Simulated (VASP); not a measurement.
# YRh (Cmmm) in VASP: further runs, part 2 of 3

VASP 6.6.1.

**3. Single point, PBEsol (strain +0.0150 x Voigt [0, 0, 0, 1, 0, 0])**

File INCAR:

```
SYSTEM = YRh
ALGO     = Fast           ! electronic algorithm
EDIFF    = 1E-6           ! SCF threshold, eV
ENCUT    = 520            ! plane-wave cutoff, eV
GGA      = PS             ! functional
ISIF     = 2              ! what is computed and relaxed
ISMEAR   = 0              ! smearing method
LASPH    = .True.         ! aspherical terms in the spheres
LCHARG   = .False.        ! write CHGCAR
LREAL    = .False.        ! projectors in reciprocal space
LWAVE    = .False.        ! write WAVECAR
NBANDS   = 20             ! bands
NELM     = 60             ! most SCF steps
PREC     = Accurate       ! precision mode
SIGMA    = 0.15           ! smearing width, eV
```

File KPOINTS:

```
k-points
0
Gamma
  14 14 14
  0 0 0
```

File POSCAR:

```
YRh
1.0
    3.4070000000      0.0000000000      0.0000000000
    0.0000000000      3.4070000000      0.0255525000
    0.0000000000      0.0255525000      3.4070000000
Y Rh
1 1
Direct
    0.5000000000      0.5000000000      0.5000000000
    0.0000000000      0.0000000000      0.0000000000
```

Potentials or basis: VASP PAW PBE potentials, release 64 (Y_sv, Rh_pv).

Started as:

```bash
> cat potpaw_PBE.64/Y_sv/POTCAR potpaw_PBE.64/Rh_pv/POTCAR > POTCAR
> mpirun -np 1 vasp_std > vasp.out
```

OUTCAR:

```text
SYSTEM = YRh
   EDIFF = 1E-6
   ENCUT = 520
   GGA = PS
   ISIF = 2
   ISMEAR = 0
   LASPH = .True.
   LREAL = .False.
   NELM = 60
   PREC = Accurate

 ion  position               nearest neighbor table
   1  0.500  0.500  0.500-   2 2.94   2 2.94   2 2.94   2 2.94   2 2.97   2 2.97   2 2.97   2 2.97

   2  0.000  0.000  0.000-   1 2.94   1 2.94   1 2.94   1 2.94   1 2.97   1 2.97   1 2.97   1 2.97

  LATTYP: Found a base centered orthorhombic cell.
 ALAT       =     4.7820889150
 B/A-ratio  =     1.0151133501
 C/A-ratio  =     0.7124501574

  Lattice vectors:

 A1 = (   0.0000000000,  -0.0255525000,  -3.4070000000)
 A2 = (   0.0000000000,   3.4070000000,   0.0255525000)
 A3 = (   3.4070000000,   0.0000000000,   0.0000000000)

Analysis of symmetry for initial positions (statically):
=====================================================================
 Subroutine PRICEL returns:
 Original cell was already a primitive cell.

 Routine SETGRP: Setting up the symmetry group for a
 base centered orthorhombic supercell.

 Subroutine GETGRP returns: Found  8 space group operations
 (whereof  8 operations were pure point group operations)
 out of a pool of  8 trial point group operations.

[... 157 lines left out ...]
  ---------------------------------------------------
  ext. energy  EPLUGINS =         0.00000000
  ---------------------------------------------------
  free energy    TOTEN  =       -16.56807227 eV

  energy without entropy =      -16.55354915  energy(sigma->0) =      -16.56081071

 E-fermi :   6.5617     XC(G=0): -11.8428

 val. band max:        6.5437051373   @ k =   0.5000   0.3571   0.2143
 cond. band min:       6.5652776126   @ k =   0.5000  -0.2857   0.2143
 fundamental gap:      0.0215724753
 Fermi energy:         6.5616742506

 k-point     1 :       0.0000    0.0000    0.0000
  band No.  band energies     occupation
      1     -39.3121      2.00000
      2     -39.3053      2.00000
      3     -39.2986      2.00000
      4     -35.4607      2.00000
      5     -15.2918      2.00000
      6     -15.2877      2.00000
[... 541 lines left out ...]
     19      13.6011      0.00000
     20      19.0187      0.00000

 [... further k-points ...]
[... 5 lines left out ...]
  --------------------------------------------------------------------------------------
  -------------------------------------------------------------------------------------
  Total       -0.6300556     -0.6344912     -0.6344912      0.0000000     -0.1362305      0.0000000
  in kB      -25.5268664    -25.7065733    -25.7065733      0.0000000     -5.5194124      0.0000000
  external PRESSURE =     -25.6466710 kB  Pullay stress =       0.0000000 kB

 VOLUME and BASIS-vectors are now :
 -----------------------------------------------------------------------------
  energy-cutoff  :      520.00
  volume of cell :       39.55
      direct lattice vectors                 reciprocal lattice vectors
     3.407000000  0.000000000  0.000000000     0.293513355  0.000000000  0.000000000
     0.000000000  3.407000000  0.025552500     0.000000000  0.293529866 -0.002201474
     0.000000000  0.025552500  3.407000000     0.000000000 -0.002201474  0.293529866

 POSITION                                       TOTAL-FORCE (eV/Angst)
 -----------------------------------------------------------------------------------
      1.70350      1.71628      1.71628         0.000000      0.000000      0.000000
      0.00000      0.00000      0.00000         0.000000     -0.000000      0.000000
 -----------------------------------------------------------------------------------
    total drift:                               -0.000000      0.000000      0.000000

  FREE ENERGIE OF THE ION-ELECTRON SYSTEM (eV)
  ---------------------------------------------------
  free  energy   TOTEN  =       -16.5680722659 eV

  energy  without entropy=      -16.5535491514  energy(sigma->0) =      -16.56081071
```

OSZICAR:

```text
N       E                     dE             d eps       ncg     rms          rms(c)
DAV:   1     0.199861170675E+03    0.19986E+03   -0.14896E+04 18296   0.134E+03
DAV:   2    -0.904566353472E+01   -0.20891E+03   -0.20405E+03 20040   0.373E+02
DAV:   3    -0.169852229853E+02   -0.79396E+01   -0.78480E+01 29432   0.626E+01
DAV:   4    -0.171621604442E+02   -0.17694E+00   -0.17659E+00 21832   0.668E+00
DAV:   5    -0.171659234402E+02   -0.37630E-02   -0.37623E-02 23512   0.745E-01    0.366E+01
RMM:   6    -0.166784816930E+02    0.48744E+00   -0.62672E-01 19513   0.596E+00    0.213E+01
RMM:   7    -0.167286271400E+02   -0.50145E-01   -0.82378E-01 25023   0.444E+00    0.103E+01
RMM:   8    -0.165849438203E+02    0.14368E+00   -0.29800E-01 22166   0.396E+00    0.316E+00
RMM:   9    -0.165677894769E+02    0.17154E-01   -0.86949E-02 21154   0.203E+00    0.190E+00
RMM:  10    -0.165678487809E+02   -0.59304E-04   -0.17572E-02 23479   0.686E-01    0.251E-01
RMM:  11    -0.165690114826E+02   -0.11627E-02   -0.48234E-03 26148   0.280E-01    0.921E-01
RMM:  12    -0.165680965065E+02    0.91498E-03   -0.16991E-03 22586   0.319E-01    0.305E-01
RMM:  13    -0.165680792044E+02    0.17302E-04   -0.38710E-04 25282   0.121E-01    0.273E-01
RMM:  14    -0.165680838776E+02   -0.46732E-05   -0.12605E-04 26622   0.464E-02    0.196E-01
RMM:  15    -0.165680673093E+02    0.16568E-04   -0.10627E-04 23356   0.656E-02    0.445E-02
RMM:  16    -0.165680703460E+02   -0.30366E-05   -0.25736E-05 21311   0.177E-02    0.192E-02
RMM:  17    -0.165680716525E+02   -0.13065E-05   -0.11397E-05 18120   0.915E-03    0.215E-03
RMM:  18    -0.165680722659E+02   -0.61340E-06   -0.60415E-06 13416   0.492E-03
   1 F= -.16568072E+02 E0= -.16560811E+02  d E =-.145231E-01
```

Wall time 6.5 min (1 thread of Intel Xeon Platinum 8488C (Sapphire Rapids), shared host); peak memory 0.49 GiB.

Results:

```yaml
Free_energy: -16.5681 eV
Pressure: -2.6 GPa
Band_gap_on_the_k_mesh: zero (bands 13 and 14 overlap by 0.87 eV)
```

Levels at points of the mesh, in eV from the Fermi level:
| k point | band 9 | band 10 | band 11 | band 12 | band 13 | band 14 | band 15 | band 16 | band 17 | band 18 |
| --- | --- | --- | --- | --- | --- | --- | --- | --- | --- | --- |
| (0.00, 0.00, 0.00) | -3.88 | -3.88 | -1.69 | -1.64 | -1.59 | 2.25 | 2.25 | 5.92 | 5.97 | 6.03 |
| (0.50, 0.00, 0.00) | -2.87 | -2.48 | -1.78 | -1.78 | -1.30 | 0.41 | 0.44 | 2.34 | 2.39 | 5.11 |
| (0.00, 0.50, 0.00) | -2.87 | -2.48 | -1.78 | -1.78 | -1.30 | 0.41 | 0.44 | 2.37 | 2.37 | 5.11 |
| (0.50, 0.50, 0.00) | -3.76 | -2.60 | -2.60 | -0.66 | 0.26 | 1.82 | 1.82 | 2.93 | 5.43 | 5.43 |
| (0.00, 0.50, 0.50) | -3.76 | -2.63 | -2.58 | -0.66 | 0.26 | 1.72 | 1.92 | 2.93 | 5.37 | 5.49 |
| (0.50, 0.50, 0.50) | -2.39 | -2.37 | -1.04 | -0.99 | -0.94 | -0.61 | -0.61 | 4.96 | 6.91 | 6.91 |

Caveat: the cell differs from its parent crystal (strain +0.0150 x Voigt [0, 0, 0, 1, 0, 0]); the PAW data sets were made with another functional, which shifts forces and pressure a little.

**4. Single point, PBEsol (strain -0.0100 x Voigt [0, 0, 0, 1, 0, 0])**

File INCAR:

```
  PREC = Accurate
  ENCUT = 520
  EDIFF = 1E-7
  ISMEAR = 0
  SIGMA = 0.15
  LREAL = False
  LASPH = True
  NELM = 80
  ALGO = Fast
  ISIF = 2
  LWAVE = False
  LCHARG = False
  GGA = PS
  NBANDS = 20
```

File KPOINTS:

```
Automatic mesh
0
Gamma
  14 14 14
```

File POSCAR:

```
YRh
1.0
    3.4070000000      0.0000000000      0.0000000000
    0.0000000000      3.4070000000     -0.0170350000
    0.0000000000     -0.0170350000      3.4070000000
Y Rh
1 1
Direct
    0.5000000000      0.5000000000      0.5000000000
    0.0000000000      0.0000000000      0.0000000000
```

Started as:

```bash
> cat potpaw_PBE.64/Y_sv/POTCAR potpaw_PBE.64/Rh_pv/POTCAR > POTCAR
> mpirun -np 1 vasp_std > vasp.out
```

Run time: 6.2 min. Hardware: 1 thread of Intel Xeon Platinum 8488C (Sapphire Rapids), shared host; peak memory 0.49 GiB.

It converged, with:

```yaml
Free_energy: -16.5686 eV
Pressure: -2.6 GPa
Band_gap_on_the_k_mesh: zero (bands 13 and 14 overlap by 0.87 eV)
```

Stress tensor (GPa, compression positive):
```
-2.57  0.00  0.00
 0.00 -2.57  0.37
 0.00  0.37 -2.57
```

Levels at points of the mesh, in eV from the Fermi level:
| k point | band 10 | band 11 | band 12 | band 13 | band 14 | band 15 | band 16 | band 17 |
| --- | --- | --- | --- | --- | --- | --- | --- | --- |
| (0.00, 0.00, 0.00) | -3.88 | -1.67 | -1.64 | -1.60 | 2.25 | 2.25 | 5.94 | 5.97 |
| (0.50, 0.00, 0.00) | -2.48 | -1.78 | -1.78 | -1.30 | 0.41 | 0.44 | 2.35 | 2.38 |
| (0.00, 0.50, 0.00) | -2.48 | -1.78 | -1.78 | -1.30 | 0.41 | 0.44 | 2.37 | 2.37 |
| (0.50, 0.50, 0.00) | -2.60 | -2.60 | -0.66 | 0.26 | 1.82 | 1.82 | 2.93 | 5.43 |
| (0.00, 0.50, 0.50) | -2.62 | -2.59 | -0.66 | 0.26 | 1.76 | 1.89 | 2.93 | 5.39 |
| (0.50, 0.50, 0.50) | -2.38 | -1.02 | -0.99 | -0.96 | -0.61 | -0.61 | 4.96 | 6.91 |

Caveat: the cell differs from its parent crystal (strain -0.0100 x Voigt [0, 0, 0, 1, 0, 0]); the PAW data sets were made with another functional, which shifts forces and pressure a little.

[end of part 2 of 3]

The gap in the log of VASP goes by the Fermi energy; the results here count the filled bands.